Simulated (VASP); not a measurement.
# B4C with r2SCAN: from relaxation to properties, part 3 of 6

Wanted: the relaxed cell of B4C and its properties. Left out of this account: 1 further run (relaxation: it shows nothing beyond the runs told). The start is a computed cell from the Materials Project.

VASP 6.6.1; r2SCAN; plane waves and PAW (B, C).

So far, gap on the k-mesh (eV): step 2 (relaxing cell and atoms (r2SCAN)) 1.83.

### 4. Bands along the symmetry lines (r2SCAN)

Levels along the symmetry lines show where the bands peak and cross; KPOINTS_OPT computes them in the converged potential.

INCAR

```
SYSTEM = B4C
PREC = Accurate
ENCUT = 520
EDIFF = 1E-06
NELM = 100
ISMEAR = 0
SIGMA = 0.05
LREAL = .FALSE.
ALGO = Normal
METAGGA = R2SCAN
LASPH = .TRUE.
NBANDS = 58
LORBIT = 11
LWAVE = .FALSE.
LCHARG = .FALSE.
KPAR = 8
```

POSCAR

```
B4C
1.0
    2.8170499288      1.6264245347      4.0261838723
   -2.8170499288      1.6264245347      4.0261838723
    0.0000000000     -3.2528490694      4.0261838723
B C
12 3
Direct
    0.3085079132      0.8064316762      0.8064316762
    0.8064316762      0.8064316762      0.3085079132
    0.8064316762      0.3085079132      0.8064316762
    0.6914920868      0.1935683238      0.1935683238
    0.1935683238      0.1935683238      0.6914920868
    0.1935683238      0.6914920868      0.1935683238
    0.6702753700      0.9940468588      0.9940468588
    0.9940468588      0.9940468588      0.6702753700
    0.9940468588      0.6702753700      0.9940468588
    0.3297246300      0.0059531412      0.0059531412
    0.0059531412      0.0059531412      0.3297246300
    0.0059531412      0.3297246300      0.0059531412
    0.6098436995      0.6098436995      0.6098436995
    0.3901563005      0.3901563005      0.3901563005
    0.5000000000      0.5000000000      0.5000000000
```

KPOINTS

```
Automatic mesh
0
Gamma
4 4 4
0 0 0
```

KPOINTS_OPT

```
Line mode
12
Line-mode
Reciprocal
  0.00000000   0.00000000   0.00000000 GAMMA
  0.50000000   0.00000000   0.00000000 L

  0.50000000   0.00000000   0.00000000 L
  0.50000000   0.27545676  -0.27545676 B1

  0.72454324   0.50000000   0.27545676 B
  0.50000000   0.50000000   0.50000000 Z

  0.50000000   0.50000000   0.50000000 Z
  0.00000000   0.00000000   0.00000000 GAMMA

  0.00000000   0.00000000   0.00000000 GAMMA
  0.38772838   0.00000000  -0.38772838 X

  0.61227162   0.38772838   0.00000000 Q
  0.50000000   0.50000000   0.00000000 F

  0.50000000   0.50000000   0.00000000 F
  0.61227162   0.61227162   0.27545676 P1

  0.61227162   0.61227162   0.27545676 P1
  0.50000000   0.50000000   0.50000000 Z

  0.50000000   0.00000000   0.00000000 L
  0.72454324   0.38772838   0.38772838 P
```

PAW data sets: B and C (PBE family, release 64).

Launch:

```
mpirun -np 8 vasp_std
```

Log:

```text
[banner, memory and clock lines left out]
running    8 mpi-ranks, on    1 nodes
 distrk:  each k-point on    1 cores,    8 groups
 distr:  one band on    1 cores,    1 groups

 POSCAR found type information on POSCAR B C
 POSCAR found :  2 types and      15 ions
 [... a notice as in an earlier step ...]

 [... a notice as in an earlier step ...]

 LDA part: xc-table for (None), standard interpolation
 POSCAR, INCAR and KPOINTS ok, starting setup
 FFT: planning ... GRIDC
 FFT: planning ... GRID_SOFT
 FFT: planning ... GRID
 WAVECAR not read
 entering main loop
       N       E                     dE             d eps       ncg     rms          rms(c)
DAV:   1     0.834725123572E+02    0.83473E+02   -0.21585E+04  1508   0.789E+02
DAV:   2    -0.124879127118E+03   -0.20835E+03   -0.19578E+03  1782   0.193E+02
DAV:   3    -0.132843365751E+03   -0.79642E+01   -0.78414E+01  1952   0.307E+01
DAV:   4    -0.132889938059E+03   -0.46572E-01   -0.46519E-01  1848   0.245E+00
DAV:   5    -0.132890250606E+03   -0.31255E-03   -0.31250E-03  1910   0.203E-01    0.142E+01
DAV:   6    -0.119352571201E+03    0.13538E+02   -0.29242E+00  1768   0.791E+00    0.824E+00
DAV:   7    -0.118724745297E+03    0.62783E+00   -0.15300E+00  1892   0.464E+00    0.335E+00
DAV:   8    -0.118689455271E+03    0.35290E-01   -0.24664E-01  1856   0.178E+00    0.103E+00
DAV:   9    -0.118689775782E+03   -0.32051E-03   -0.15918E-02  1840   0.499E-01    0.246E-01
DAV:  10    -0.118690289731E+03   -0.51395E-03   -0.14423E-03  1824   0.152E-01    0.747E-02
DAV:  11    -0.118690346518E+03   -0.56787E-04   -0.13366E-04  1880   0.514E-02    0.219E-02
DAV:  12    -0.118690350977E+03   -0.44586E-05   -0.23468E-05  1848   0.194E-02    0.658E-03
DAV:  13    -0.118690350449E+03    0.52831E-06   -0.24815E-06  1752   0.697E-03
   1 F= -.11869035E+03 E0= -.11869035E+03  d E =-.251466E-13
 Start KPOINTS_OPT (optional k-point list driver)
k-point batch [1-13\108]
       N       E                     dE             ncg
DAV:   1     0.161662276166E+04   -0.60414E+04     1508
DAV:   2    -0.993372319966E+03   -0.26100E+04     1786
DAV:   3    -0.109554066205E+04   -0.10217E+03     1912
DAV:   4    -0.109609801345E+04   -0.55735E+00     1816
DAV:   5    -0.109610131683E+04   -0.33034E-02     1856
DAV:   6    -0.109610135134E+04   -0.34505E-04     1848
DAV:   7    -0.109610135176E+04   -0.42534E-06     1592
[...]
k-point batch [105-108\108]
       N       E                     dE             ncg
DAV:   1     0.108206993320E+05   -0.49210E+04      464
DAV:   2     0.999763269854E+04   -0.82307E+03      562
DAV:   3     0.996527432491E+04   -0.32358E+02      608
DAV:   4     0.996510255315E+04   -0.17177E+00      568
DAV:   5     0.996510160995E+04   -0.94320E-03      600
DAV:   6     0.996510160070E+04   -0.92447E-05      576
DAV:   7     0.996510160059E+04   -0.10745E-06      504
```

The job ended after 12 min (8 MPI ranks of AMD EPYC 7R43, shared host; peak memory 2.5 GiB).

Parts of OUTCAR (step 4):

```text
The static configuration has the point symmetry D_3d.

 Found     13 irreducible k-points:

   k-points           NKPTS =     13   k-points in BZ     NKDIM =     13   number of bands    NBANDS=     58

   NELECT =      48.0000    total number of electrons

 E-fermi :   5.1095

 k-point     1 :       0.0000    0.0000    0.0000
  band No.  band energies     occupation
    ...
     20       3.0833      2.00000
     21       3.8755      2.00000
     22       3.8755      2.00000
     23       4.8051      2.00000
     24       4.8051      2.00000
     25       7.6709      0.00000
     26       7.6709      0.00000
     27      10.2811      0.00000
     28      11.1143      0.00000
     29      11.1143      0.00000
    ...

 k-point     2 :       0.2500   -0.0000    0.0000
  band No.  band energies     occupation
    ...
     20       2.9704      2.00000
     21       3.3466      2.00000
     22       3.7348      2.00000
     23       3.9388      2.00000
     24       4.8572      2.00000
     25       7.1389      0.00000
     26       7.7033      0.00000
     27      10.5777      0.00000
     28      11.0283      0.00000
     29      11.5754      0.00000
    ...

  Total        0.0289746      0.0289746      0.0254188     -0.0000000     -0.0000000     -0.0000000
  in kB        0.4194257      0.4194257      0.3679528     -0.0000000     -0.0000000     -0.0000000
  external PRESSURE =       0.4022681 kB  Pullay stress =       0.0000000 kB

 POSITION                                       TOTAL-FORCE (eV/Angst)
 -----------------------------------------------------------------------------------
     -1.40268     -0.80984      7.73579        -0.003236     -0.001869     -0.006425
      0.00000      1.61967      7.73579         0.000000      0.003737     -0.006425
      1.40268     -0.80984      7.73579         0.003236     -0.001869     -0.006425
      1.40268      0.80984      4.34276         0.003236      0.001869      0.006425
      0.00000     -1.61967      4.34276         0.000000     -0.003737      0.006425
     -1.40268      0.80984      4.34276        -0.003236      0.001869      0.006425
     -0.91208     -0.52659     10.70308        -0.004740     -0.002737     -0.006884
      0.00000      1.05318     10.70308         0.000000      0.005474     -0.006884
      0.91208     -0.52659     10.70308         0.004740     -0.002737     -0.006884
      0.91208      0.52659      1.37547         0.004740      0.002737      0.006884
      0.00000     -1.05318      1.37547         0.000000     -0.005474      0.006884
     -0.91208      0.52659      1.37547        -0.004740      0.002737      0.006884
      0.00000      0.00000      7.36603         0.000000      0.000000     -0.002619
      0.00000      0.00000      4.71252         0.000000      0.000000      0.002619
      0.00000      0.00000      6.03928         0.000000      0.000000     -0.000000
 -----------------------------------------------------------------------------------
    total drift:                               -0.000000      0.000000     -0.000000

  FREE ENERGIE OF THE ION-ELECTRON SYSTEM (eV)
  ---------------------------------------------------
  free  energy   TOTEN  =      -118.6903504487 eV

  energy  without entropy=     -118.6903504487  energy(sigma->0) =     -118.69035045

[... 8 parts as in an earlier step ...]

[... 5 further parts left out ...]
```

Numbers from this step:

* bands: 58
* Fermi energy: 5.109 eV
* pressure: 0.04023 GPa
* least gap on mesh and path: 1.799 eV
* least direct gap on mesh and path: 1.836 eV
* valence top at k: 0.3182, 0, 0
* conduction bottom at k: 0.5612, 0.1057, 0.1057

The electronic bands at the labelled points (eV, zero at the valence-band top; v1 is the highest filled band, c1 the lowest empty one):

```csv
point,v4,v3,v2,v1,c1,c2,c3,c4
Γ,-0.99,-0.99,-0.06,-0.06,2.81,2.81,5.42,6.25
0.45 of the way,-1.49,-1.11,-0.80,-0.01,2.35,2.85,5.82,6.07
L,-2.05,-1.93,-1.00,-0.01,1.82,2.55,4.74,5.83
0.55 of the way,-1.65,-1.63,-1.27,-0.53,2.01,2.50,4.80,4.92
B1,-1.94,-1.47,-1.06,-1.00,2.32,2.54,4.45,4.99
jump to B,-1.94,-1.47,-1.06,-1.00,2.32,2.54,4.45,4.99
0.55 of the way,-1.57,-1.00,-0.85,-0.45,2.31,2.33,4.67,4.98
Z,-1.30,-0.69,-0.69,-0.33,2.18,2.18,4.47,4.88
0.55 of the way,-1.49,-1.35,-1.20,-1.20,2.80,2.80,5.29,5.90
Γ,-0.99,-0.99,-0.06,-0.06,2.81,2.81,5.42,6.25
0.45 of the way,-1.88,-1.04,-0.70,-0.17,2.24,2.77,6.05,6.28
X,-2.08,-2.06,-0.84,-0.66,2.17,2.60,4.03,5.18
jump to Q,-2.08,-2.06,-0.84,-0.66,2.17,2.60,4.03,5.18
0.55 of the way,-1.96,-1.84,-0.65,-0.55,2.43,2.62,3.91,4.89
F,-1.96,-1.69,-0.65,-0.47,2.53,2.63,3.91,4.80
0.55 of the way,-1.82,-1.54,-0.93,-0.58,2.48,2.55,4.17,4.97
P1,-2.07,-1.25,-1.04,-0.83,2.43,2.43,4.55,5.06
0.55 of the way,-1.51,-0.89,-0.85,-0.42,2.28,2.30,4.72,4.86
Z,-1.30,-0.69,-0.69,-0.33,2.18,2.18,4.47,4.88
jump to L,-2.05,-1.93,-1.00,-0.01,1.82,2.55,4.74,5.83
0.55 of the way,-1.90,-1.40,-1.23,-0.84,1.90,2.51,4.77,5.11
P,-2.07,-1.25,-1.04,-0.83,2.43,2.43,4.55,5.06
```

Of the projections kept (B, C), the largest for each band there; the rest of the weight can lie on other orbitals:

```csv
point,v4,v3,v2,v1,c1,c2,c3,c4
Γ,B 0.70,B 0.70,B 1.00,B 1.00,C 0.59,C 0.59,B 0.87,B 1.00
L,B 0.83,B 0.99,B 0.94,B 0.99,B 0.52,C 0.57,B 0.96,B 0.86
B1,B 0.87,B 0.98,B 0.89,B 0.98,C 0.52,C 0.58,B 0.98,B 0.96
B,B 0.87,B 0.98,B 0.89,B 0.98,C 0.52,C 0.58,B 0.98,B 0.96
Z,B 1.00,B 0.97,B 0.97,B 0.97,C 0.55,C 0.55,B 0.64,B 1.00
Γ,B 0.70,B 0.70,B 1.00,B 1.00,C 0.59,C 0.59,B 0.87,B 1.00
```

The path lowers the gap by 0.03 eV against the mesh alone, so a band edge lies off the mesh.

On this path the gap is indirect, 1.80 eV, with the valence top between Γ and L and the conduction bottom between L and P. The least direct gap is 1.84 eV.

### 5. Total and projected DOS (r2SCAN)

Here the states are counted by energy and projected on the atoms. The mesh is finer than in the run before.

Edit INCAR of step 4 so:

```diff
@@ -5,3 +5,3 @@
 NELM = 100
-ISMEAR = 0
+ISMEAR = -5
 SIGMA = 0.05
@@ -16 +16,2 @@
 KPAR = 8
+NEDOS = 2001
```

POSCAR is that of step 4.

KPOINTS

```
Automatic mesh
0
Gamma
6 6 6
0 0 0
```

Launch:

```
mpirun -np 8 vasp_std
```

Log:

```text
[... set-up lines as in an earlier step ...]
 entering main loop
       N       E                     dE             d eps       ncg     rms          rms(c)
DAV:   1     0.823754367598E+02    0.82375E+02   -0.21552E+04  3712   0.788E+02
DAV:   2    -0.124837207308E+03   -0.20721E+03   -0.19367E+03  4434   0.192E+02
DAV:   3    -0.132844052110E+03   -0.80068E+01   -0.78901E+01  4784   0.306E+01
DAV:   4    -0.132890631641E+03   -0.46580E-01   -0.46537E-01  4552   0.246E+00
DAV:   5    -0.132890959722E+03   -0.32808E-03   -0.32803E-03  4736   0.207E-01    0.142E+01
DAV:   6    -0.119353033004E+03    0.13538E+02   -0.29202E+00  4360   0.792E+00    0.825E+00
DAV:   7    -0.118725511439E+03    0.62752E+00   -0.15291E+00  4724   0.465E+00    0.335E+00
DAV:   8    -0.118690280775E+03    0.35231E-01   -0.24726E-01  4576   0.178E+00    0.102E+00
DAV:   9    -0.118690623569E+03   -0.34279E-03   -0.16179E-02  4472   0.503E-01    0.246E-01
DAV:  10    -0.118691133700E+03   -0.51013E-03   -0.14479E-03  4496   0.153E-01    0.751E-02
DAV:  11    -0.118691191442E+03   -0.57741E-04   -0.13717E-04  4560   0.521E-02    0.220E-02
DAV:  12    -0.118691195824E+03   -0.43823E-05   -0.23647E-05  4590   0.195E-02    0.670E-03
DAV:  13    -0.118691195291E+03    0.53306E-06   -0.25077E-06  4344   0.712E-03
   1 F= -.11869120E+03 E0= -.11869120E+03  d E =0.000000E+00
```

The job ended after 4.3 min (8 MPI ranks; peak memory 2.5 GiB).

From OUTCAR (step 5):

```text
   k-points           NKPTS =     32   k-points in BZ     NKDIM =     32   number of bands    NBANDS=     58

   NELECT =      48.0000    total number of electrons

 E-fermi :   4.8767

 k-point     1 :       0.0000    0.0000    0.0000
  band No.  band energies     occupation
    ...
     20       3.0831      2.00000
     21       3.8753      2.00000
     22       3.8753      2.00000
     23       4.8054      2.00000
     24       4.8054      2.00000
     25       7.6705      0.00000
     26       7.6705      0.00000
     27      10.2808      0.00000
     28      11.1142      0.00000
     29      11.1142      0.00000
    ...

  Total        0.0216680      0.0216680      0.0316332      0.0000000      0.0000000      0.0000000
  in kB        0.3136575      0.3136575      0.4579107      0.0000000      0.0000000      0.0000000
  external PRESSURE =       0.3617419 kB  Pullay stress =       0.0000000 kB

 POSITION                                       TOTAL-FORCE (eV/Angst)
 -----------------------------------------------------------------------------------
     -1.40268     -0.80984      7.73579        -0.001862     -0.001075     -0.005728
      0.00000      1.61967      7.73579         0.000000      0.002150     -0.005728
      1.40268     -0.80984      7.73579         0.001862     -0.001075     -0.005728
      1.40268      0.80984      4.34276         0.001862      0.001075      0.005728
      0.00000     -1.61967      4.34276         0.000000     -0.002150      0.005728
     -1.40268      0.80984      4.34276        -0.001862      0.001075      0.005728
     -0.91208     -0.52659     10.70308        -0.008042     -0.004643     -0.011684
      0.00000      1.05318     10.70308         0.000000      0.009287     -0.011684
      0.91208     -0.52659     10.70308         0.008042     -0.004643     -0.011684
      0.91208      0.52659      1.37547         0.008042      0.004643      0.011684
      0.00000     -1.05318      1.37547         0.000000     -0.009287      0.011684
     -0.91208      0.52659      1.37547        -0.008042      0.004643      0.011684
      0.00000      0.00000      7.36603         0.000000      0.000000     -0.001105
      0.00000      0.00000      4.71252         0.000000      0.000000      0.001105
      0.00000      0.00000      6.03928        -0.000000      0.000000     -0.000000
 -----------------------------------------------------------------------------------
    total drift:                               -0.000000      0.000000     -0.000000

  FREE ENERGIE OF THE ION-ELECTRON SYSTEM (eV)
  ---------------------------------------------------
  free  energy   TOTEN  =      -118.6911952912 eV

  energy  without entropy=     -118.6911952912  energy(sigma->0) =     -118.69119529

[... 6 parts as in an earlier step ...]

[... 10 further parts left out ...]
```

Numbers from this step:

```
irreducible k-points           : 32
free energy (TOTEN)            : -118.6912 eV
Fermi energy                   : 4.877 eV
pressure                       : 0.03617 GPa
valence top at k               : 0.3333, 0, 0
conduction bottom at k         : 0.5, 0, 0
gap on the k-mesh              : 1.823 eV
least direct gap on the k-mesh : 1.836 eV
```

The density of states has structure finer than the step of the table below, so its rows give means over 1 eV, whole bins alone (the curve runs from -12.0 to 7.49 eV). Peaks (eV: height): total -2.9: 7.38, -2.5: 8.69, -1.1: 7.46, 2.5: 9.59; B p -2.9: 3.76, -2.5: 4.74, -2.0: 4.18, -1.1: 4.48; C p -5.0: 0.869, 2.5: 3.49; B s -11.1: 2.60, -10.5: 2.04, -6.3: 1.03, -5.8: 1.09; C s -8.7: 0.331, -7.9: 0.179, -6.3: 0.177, 7.1: 0.193.

States under -12.0 eV and over 7.5 eV are left out. The density of states by energy, zero at the valence-band top; means over each step; values in states/eV/cell:

```csv
energy (eV),total,B p,C p,B s,C s
-11,3.91,0.660,0.181,1.85,0.0756
-10,0.963,0.216,0.0367,0.436,0.0167
-9,1.62,0.341,0.230,0.294,0.114
-8,3.48,0.813,0.549,0.646,0.150
-7,3.67,0.909,0.591,0.782,0.0989
-6,4.47,1.32,0.703,0.852,0.111
-5,4.00,1.32,0.759,0.549,0.0646
-4,2.41,0.982,0.411,0.190,0.0432
-3,5.01,2.49,0.438,0.358,0.0411
-2,6.19,3.50,0.362,0.274,0.0338
-1,4.31,2.62,0.242,0.161,0.0156
0,0.852,0.566,0.0151,0.0490,0.00134
1,0,0,0,0,0
2,2.30,0.490,0.765,0.178,0.00338
3,1.70,0.328,0.631,0.136,0.00188
4,0.440,0.188,0.00401,0.00800,0.00107
5,2.71,1.13,0.0491,0.0750,0.0315
6,2.91,1.23,0.0739,0.114,0.0484
```

The gap on this mesh is 1.82 eV. In the top eV of the valence band the largest shares in the PAW spheres are B p 64 %; in the lowest eV of the conduction band, C p 35 %, B p 20 % and B s 8 %. The rest lies in smaller channels or between the spheres.

(Continued in part 4 of 6.)

[Lines on the potential files, build, host, timing and source positions are cut from VASP's logs without a mark.]

[Logs are printed without paths, hosts, clocks, repeated set-up lines and the standing remarks that a program may print on its own settings, such as how far it seeks lower states.]

[Hosts, paths, dates, database ids (printed as entryN), source tags and the programs' standing remarks are cut or masked in the printed files.]

[A measured line is paired with the nearest computed mode of its activity, which favours agreement.]

[In band tables of VASP the shares of atoms and orbitals are scaled to a sum of 1 inside the atoms' spheres.]
